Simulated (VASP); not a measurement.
# EuAl2 (Fd-3m) in VASP: core levels with PBEsol+U

Aim: the core levels of EuAl2 with PBEsol+U.

Program: VASP 6.6.1. These are calculated values, not measurements. Logs are shortened: lines on timing, memory, paths and dates and some standing lists are left out, and cuts for length are marked.

## (1) The structure

Symmetry: Fd-3m, No. 227, cubic system. The conventional cell has a = 8.130 Å, b = 8.130 Å, c = 8.130 Å, α = 90.00°, β = 90.00°, γ = 90.00°. Eu (site symmetry -43m) has 12 Al at 3.37 Å and 4 Eu at 3.52 Å as nearest neighbours. Around Al (site symmetry -3m) lie 6 Al at 2.87 Å.

## (2) Core levels, PBEsol+U, collinear spin, ferromagnetic start

Input file INCAR:

```
SYSTEM = EuAl2
ALGO = Normal ; EDIFF = 1E-7
ENCUT = 520 ; GGA = PS
ICORELEVEL = 1 ; ISIF = 2
ISMEAR = -1 ; ISPIN = 2
LASPH = .TRUE. ; LCHARG = .FALSE.
LDAU = .TRUE. ; LDAUJ = 0 0
LDAUL = 3 -1 ; LDAUPRINT = 1
LDAUTYPE = 2 ; LDAUU = 6 0
LMAXMIX = 6 ; LORBIT = 11
LREAL = .FALSE. ; LWAVE = .FALSE.
MAGMOM = 7 7 0 0 0 0 ; NELM = 100
PREC = Accurate ; SIGMA = 0.05
```

Input file KPOINTS:

```
k-points
0
G
  7 7 7
  0 0 0
```

Input file POSCAR:

```
EuAl2
1.0
    0.0000000000      4.0652500000      4.0652500000
    4.0652500000      0.0000000000      4.0652500000
    4.0652500000      4.0652500000      0.0000000000
Eu Al
2 4
Direct
    0.0000000000      0.0000000000      0.0000000000
    0.2500000000      0.2500000000      0.2500000000
    0.6250000000      0.6250000000      0.6250000000
    0.1250000000      0.6250000000      0.6250000000
    0.6250000000      0.6250000000      0.1250000000
    0.6250000000      0.1250000000      0.6250000000
```

Potentials or basis: VASP PAW PBE potentials, release 64 (Eu, Al).

The run is started by

```
$ cat potpaw_PBE.64/Eu/POTCAR potpaw_PBE.64/Al/POTCAR > POTCAR
$ mpirun -np 1 vasp_std > vasp.out
```

OUTCAR:

```text
SYSTEM = EuAl2
   EDIFF = 1E-7
   ENCUT = 520
   GGA = PS
   ISIF = 2
   ISMEAR = -1
   ISPIN = 2
   LASPH = .TRUE.
   LORBIT = 11
   LREAL = .FALSE.
   NELM = 100
   PREC = Accurate

 ion  position               nearest neighbor table
   1  0.000  0.000  0.000-   5 3.37   6 3.37   4 3.37   5 3.37   4 3.37   6 3.37   3 3.37   3 3.37
                             3 3.37   4 3.37   5 3.37   6 3.37   2 3.52   2 3.52   2 3.52   2 3.52
   2  0.250  0.250  0.250-   4 3.37   6 3.37   4 3.37   5 3.37   5 3.37   6 3.37   3 3.37   6 3.37
                             3 3.37   3 3.37   4 3.37   5 3.37   1 3.52   1 3.52   1 3.52   1 3.52
   3  0.625  0.625  0.625-   4 2.87   5 2.87   6 2.87   5 2.87   6 2.87   4 2.87   1 3.37   2 3.37
                             1 3.37   2 3.37   1 3.37   2 3.37
   4  0.125  0.625  0.625-   3 2.87   5 2.87   6 2.87   3 2.87   5 2.87   6 2.87   2 3.37   1 3.37
                             2 3.37   1 3.37   1 3.37   2 3.37
   5  0.625  0.625  0.125-   3 2.87   3 2.87   4 2.87   6 2.87   6 2.87   4 2.87   1 3.37   2 3.37
                             1 3.37   2 3.37   1 3.37   2 3.37
   6  0.625  0.125  0.625-   3 2.87   5 2.87   3 2.87   4 2.87   5 2.87   4 2.87   1 3.37   2 3.37
                             1 3.37   2 3.37   1 3.37   2 3.37

  LATTYP: Found a face centered cubic cell.
 ALAT       =     8.1305000000

  Lattice vectors:

 A1 = (   0.0000000000,   4.0652500000,   4.0652500000)
 A2 = (   4.0652500000,   0.0000000000,   4.0652500000)
 A3 = (   4.0652500000,   4.0652500000,   0.0000000000)

Analysis of symmetry for initial positions (statically):
=====================================================================
 Subroutine PRICEL returns:
 Original cell was already a primitive cell.

 Routine SETGRP: Setting up the symmetry group for a
 face centered cubic supercell.

 Subroutine GETGRP returns: Found 48 space group operations
 (whereof 24 operations were pure point group operations)
 out of a pool of 48 trial point group operations.

The static configuration has the point symmetry T_d .
 The point group associated with its full space group is O_h .

Analysis of symmetry for dynamics (positions and initial velocities):
=====================================================================
 Subroutine PRICEL returns:
 Original cell was already a primitive cell.

 Routine SETGRP: Setting up the symmetry group for a
 face centered cubic supercell.

 Subroutine GETGRP returns: Found 48 space group operations
 (whereof 24 operations were pure point group operations)
 out of a pool of 48 trial point group operations.

The dynamic configuration has the point symmetry T_d .
 The point group associated with its full space group is O_h .

Analysis of structural, dynamic, and magnetic symmetry:
=====================================================================
 Subroutine PRICEL returns:
 Original cell was already a primitive cell.

 Routine SETGRP: Setting up the symmetry group for a
 face centered cubic supercell.

 Subroutine GETGRP returns: Found 48 space group operations
 (whereof 24 operations were pure point group operations)
 out of a pool of 48 trial point group operations.

[... 215 lines left out ...]
  o =  0.0009  v =  0.0000  0.0000  0.0000  0.0000  0.0000  0.0000  0.0000 -0.0005 -0.0000  0.0007  0.0000 -0.0003  1.0000 -0.0003      0.0000  0.0000  0.0000  0.0000  0.0000  0.0000  0.0000  0.0000  0.0000  0.0000  0.0000  0.0000  0.0000  0.0000
  o =  0.0009  v =  0.0000  0.0000  0.0000  0.0000  0.0000  0.0000  0.0000 -0.6124 -0.0000  0.7906 -0.0000  0.0001 -0.0009  0.0001      0.0000  0.0000  0.0000  0.0000  0.0000  0.0000  0.0000  0.0000  0.0000  0.0000  0.0000  0.0000  0.0000  0.0000
  o =  0.0009  v =  0.0000  0.0000  0.0000  0.0000  0.0000  0.0000  0.0000 -0.0002 -0.0000 -0.0002  0.0007 -0.6124 -0.0000  0.7906      0.0000  0.0000  0.0000  0.0000  0.0000  0.0000  0.0000  0.0000  0.0000  0.0000  0.0000  0.0000  0.0000  0.0000
  o =  0.0009  v =  0.0000  0.0000  0.0000  0.0000  0.0000  0.0000  0.0000 -0.0002 -0.0000 -0.0001  1.0000  0.0004 -0.0000 -0.0006      0.0000  0.0000  0.0000  0.0000  0.0000  0.0000  0.0000  0.0000  0.0000  0.0000  0.0000  0.0000  0.0000  0.0000
  o =  0.0009  v =  0.0000  0.0000  0.0000  0.0000  0.0000  0.0000  0.0000  0.7906 -0.0000  0.6124  0.0002 -0.0002  0.0000  0.0002      0.0000  0.0000  0.0000  0.0000  0.0000  0.0000  0.0000  0.0000  0.0000  0.0000  0.0000  0.0000  0.0000  0.0000
  o =  0.9659  v = -0.6124  0.0000  0.7906  0.0000  0.0002 -0.0001  0.0001  0.0000  0.0000  0.0000  0.0000  0.0000  0.0000  0.0000      0.0000  0.0000  0.0000  0.0000  0.0000  0.0000  0.0000  0.0000  0.0000  0.0000  0.0000  0.0000  0.0000  0.0000
  o =  0.9659  v = -0.0001  0.0000  0.0001 -0.0000 -0.2999  0.9252 -0.2323  0.0000  0.0000  0.0000  0.0000  0.0000  0.0000  0.0000      0.0000  0.0000  0.0000  0.0000  0.0000  0.0000  0.0000  0.0000  0.0000  0.0000  0.0000  0.0000  0.0000  0.0000
  o =  0.9659  v = -0.0001  0.0000  0.0001 -0.0000 -0.7315 -0.3794 -0.5666  0.0000  0.0000  0.0000  0.0000  0.0000  0.0000  0.0000      0.0000  0.0000  0.0000  0.0000  0.0000  0.0000  0.0000  0.0000  0.0000  0.0000  0.0000  0.0000  0.0000  0.0000
  o =  0.9671  v =  0.0001 -0.0000  0.0001  0.9998 -0.0110  0.0000  0.0142  0.0000  0.0000  0.0000  0.0000  0.0000  0.0000  0.0000      0.0000  0.0000  0.0000  0.0000  0.0000  0.0000  0.0000  0.0000  0.0000  0.0000  0.0000  0.0000  0.0000  0.0000
  o =  0.9671  v = -0.7906 -0.0000 -0.6124  0.0001  0.0000  0.0000 -0.0001  0.0000  0.0000  0.0000  0.0000  0.0000  0.0000  0.0000      0.0000  0.0000  0.0000  0.0000  0.0000  0.0000  0.0000  0.0000  0.0000  0.0000  0.0000  0.0000  0.0000  0.0000
  o =  0.9671  v =  0.0001  0.0000  0.0000  0.0179  0.6123  0.0000 -0.7904  0.0000  0.0000  0.0000  0.0000  0.0000  0.0000  0.0000      0.0000  0.0000  0.0000  0.0000  0.0000  0.0000  0.0000  0.0000  0.0000  0.0000  0.0000  0.0000  0.0000  0.0000
  o =  0.9684  v =  0.0000 -1.0000  0.0000 -0.0000 -0.0000  0.0000 -0.0000  0.0000  0.0000  0.0000  0.0000  0.0000  0.0000  0.0000      0.0000  0.0000  0.0000  0.0000  0.0000  0.0000  0.0000  0.0000  0.0000  0.0000  0.0000  0.0000  0.0000  0.0000

 number of electron      46.0000003 magnetization      14.3532121

 Free energy of the ion-electron system (eV)
  ---------------------------------------------------
  ext. energy  EPLUGINS =         0.00000000
  ---------------------------------------------------
  free energy    TOTEN  =       -40.42404618 eV

  energy without entropy =      -40.39763470  energy(sigma->0) =      -40.41084044

 the core state eigenenergies are
   1-  1s -48342.0773  2s  -7926.7975  2p  -7059.8136  3s  -1734.4955  3p  -1464.8322
       3d  -1104.7443  4s   -334.7906  4p   -246.1823  4d   -122.8403
   2-  1s -48342.0773  2s  -7926.7975  2p  -7059.8136  3s  -1734.4955  3p  -1464.8322
       3d  -1104.7443  4s   -334.7906  4p   -246.1823  4d   -122.8403
   3-  1s  -1500.7909  2s    -98.0597  2p    -59.5177
   4-  1s  -1500.7909  2s    -98.0597  2p    -59.5177
   5-  1s  -1500.7909  2s    -98.0597  2p    -59.5177
   6-  1s  -1500.7909  2s    -98.0597  2p    -59.5177

 E-fermi :   4.8596     XC(G=0): -10.0709

 val. band max:        4.8502947725   @ k =   0.2857   0.0000   0.0000
 cond. band min:       4.8851276688   @ k =   0.2857   0.1429   0.0000
 fundamental gap:      0.0348328962
 Fermi energy:         4.8596122532

 spin component 1

 k-point     1 :       0.0000    0.0000    0.0000
  band No.  band energies     occupation
      1     -35.2348      1.00000
      2     -35.1471      1.00000
      3     -14.3526      1.00000
      4     -14.3526      1.00000
      5     -14.3526      1.00000
      6     -14.0286      1.00000
[... 271 lines left out ...]
     19       3.5869      1.00000
     20       3.6038      1.00000

 Fermi energy:         4.8596122532

 spin component 2

 k-point     1 :       0.0000    0.0000    0.0000
  band No.  band energies     occupation
      1     -32.1249      1.00000
      2     -32.0148      1.00000
      3     -12.1207      1.00000
      4     -12.1207      1.00000
      5     -12.1207      1.00000
      6     -11.7420      1.00000
[... 729 lines left out ...]
     33      13.0216      0.00000
     34      13.1498      0.00000

------------------------ aborting loop because EDIFF is reached ----------------------------------------

  FORCE on cell =-STRESS in cart. coord.  units (eV):
  Direction    XX          YY          ZZ          XY          YZ          ZX
  --------------------------------------------------------------------------------------
  -------------------------------------------------------------------------------------
  Total       -1.2780826     -1.2780826     -1.2780826      0.0000000      0.0000000      0.0000000
  in kB      -15.2397460    -15.2397460    -15.2397460      0.0000000      0.0000000      0.0000000
  external PRESSURE =     -15.2397460 kB  Pullay stress =       0.0000000 kB

 VOLUME and BASIS-vectors are now :
 -----------------------------------------------------------------------------
  energy-cutoff  :      520.00
  volume of cell :      134.37
      direct lattice vectors                 reciprocal lattice vectors
     0.000000000  4.065250000  4.065250000    -0.122993666  0.122993666  0.122993666
     4.065250000  0.000000000  4.065250000     0.122993666 -0.122993666  0.122993666
     4.065250000  4.065250000  0.000000000     0.122993666  0.122993666 -0.122993666

 POSITION                                       TOTAL-FORCE (eV/Angst)
 -----------------------------------------------------------------------------------
      0.00000      0.00000      0.00000        -0.000000      0.000000      0.000000
      2.03262      2.03262      2.03262         0.000000     -0.000000     -0.000000
      5.08156      5.08156      5.08156        -0.000000     -0.000000     -0.000000
      5.08156      3.04894      3.04894        -0.000000     -0.000000     -0.000000
      3.04894      3.04894      5.08156        -0.000000     -0.000000     -0.000000
      3.04894      5.08156      3.04894        -0.000000     -0.000000     -0.000000
 -----------------------------------------------------------------------------------
    total drift:                               -0.000000      0.000000     -0.000000

  FREE ENERGIE OF THE ION-ELECTRON SYSTEM (eV)
  ---------------------------------------------------
  free  energy   TOTEN  =       -40.4240461817 eV

  energy  without entropy=      -40.3976346955  energy(sigma->0) =      -40.41084044

 total charge

# of ion       s       p       d       f       tot
--------------------------------------------------
    1        2.046   5.721   0.370   6.765  14.903
    2        2.046   5.721   0.370   6.765  14.903
    3        0.431   0.346   0.000   0.000   0.778
    4        0.431   0.346   0.000   0.000   0.778
    5        0.431   0.346   0.000   0.000   0.778
    6        0.431   0.346   0.000   0.000   0.778
--------------------------------------------------
tot          5.817  12.828   0.740  13.531  32.916

 magnetization (x)

# of ion       s       p       d       f       tot
--------------------------------------------------
    1       -0.005  -0.093   0.090   6.754   6.746
    2       -0.005  -0.093   0.090   6.754   6.746
    3       -0.007   0.001   0.000   0.000  -0.006
    4       -0.007   0.001   0.000   0.000  -0.006
    5       -0.007   0.001   0.000   0.000  -0.006
    6       -0.007   0.001   0.000   0.000  -0.006
--------------------------------------------------
tot         -0.039  -0.182   0.179  13.509  13.467
```

Wall time 18 min (1 thread of AMD EPYC 7R13 (Zen 3), shared host); peak memory 0.45 GiB.

Results:

```
Free energy                                           : -40.4240 eV
Pressure                                              : -1.5 GPa
Band gap on the k mesh                                : none (metal or under the smearing width)
Net moment                                            : 14.35 μB per cell
Site moments                                          : Eu +6.75; Al -0.01 μB
Valence electrons inside the program's atomic spheres : Eu 14.90; Al 0.78
```

Levels at points of the mesh, in eV from the Fermi level:
Spin up:
| k point | band 28 | band 29 | band 30 | band 31 | band 32 | band 33 |
| --- | --- | --- | --- | --- | --- | --- |
| (0.00, 0.00, 0.00) | -1.11 | -1.09 | -1.09 | -1.09 | -1.07 | 1.05 |
Spin down:
```tsv
k point	band 14	band 15	band 16	band 17	band 18	band 19
(0.00, 0.00, 0.00)	-1.65	-1.65	-1.65	-1.35	-1.35	1.43
```

Eigenvalues of the final occupation matrices:
| site | spin | trace | eigenvalues |
| --- | --- | --- | --- |
| site 1 f | 1 | 6.77 | 0.97 0.97 0.97 0.97 0.97 0.97 0.97 |
| site 1 f | 2 | 0.01 | 0.00 0.00 0.00 0.00 0.00 0.00 0.00 |
| site 2 f | 1 | 6.77 | 0.97 0.97 0.97 0.97 0.97 0.97 0.97 |
| site 2 f | 2 | 0.01 | 0.00 0.00 0.00 0.00 0.00 0.00 0.00 |

Core levels (eV, on the scale of the bands):
| atom | levels |
| --- | --- |
| 1 Eu | 1s -48342.1, 2s -7926.8, 2p -7059.8, 3s -1734.5, 3p -1464.8, 3d -1104.7, 4s -334.8, 4p -246.2, 4d -122.8 |
| 2 Eu | 1s -48342.1, 2s -7926.8, 2p -7059.8, 3s -1734.5, 3p -1464.8, 3d -1104.7, 4s -334.8, 4p -246.2, 4d -122.8 |
| 3 Al | 1s -1500.8, 2s -98.1, 2p -59.5 |
| 4 Al | 1s -1500.8, 2s -98.1, 2p -59.5 |
| 5 Al | 1s -1500.8, 2s -98.1, 2p -59.5 |
| 6 Al | 1s -1500.8, 2s -98.1, 2p -59.5 |

Caveat: the PAW data sets were made with another functional, which shifts forces and pressure a little; spin-orbit coupling is left out, which moves the levels of the heavy elements. The state reached can hang on the start; a lower one may exist.
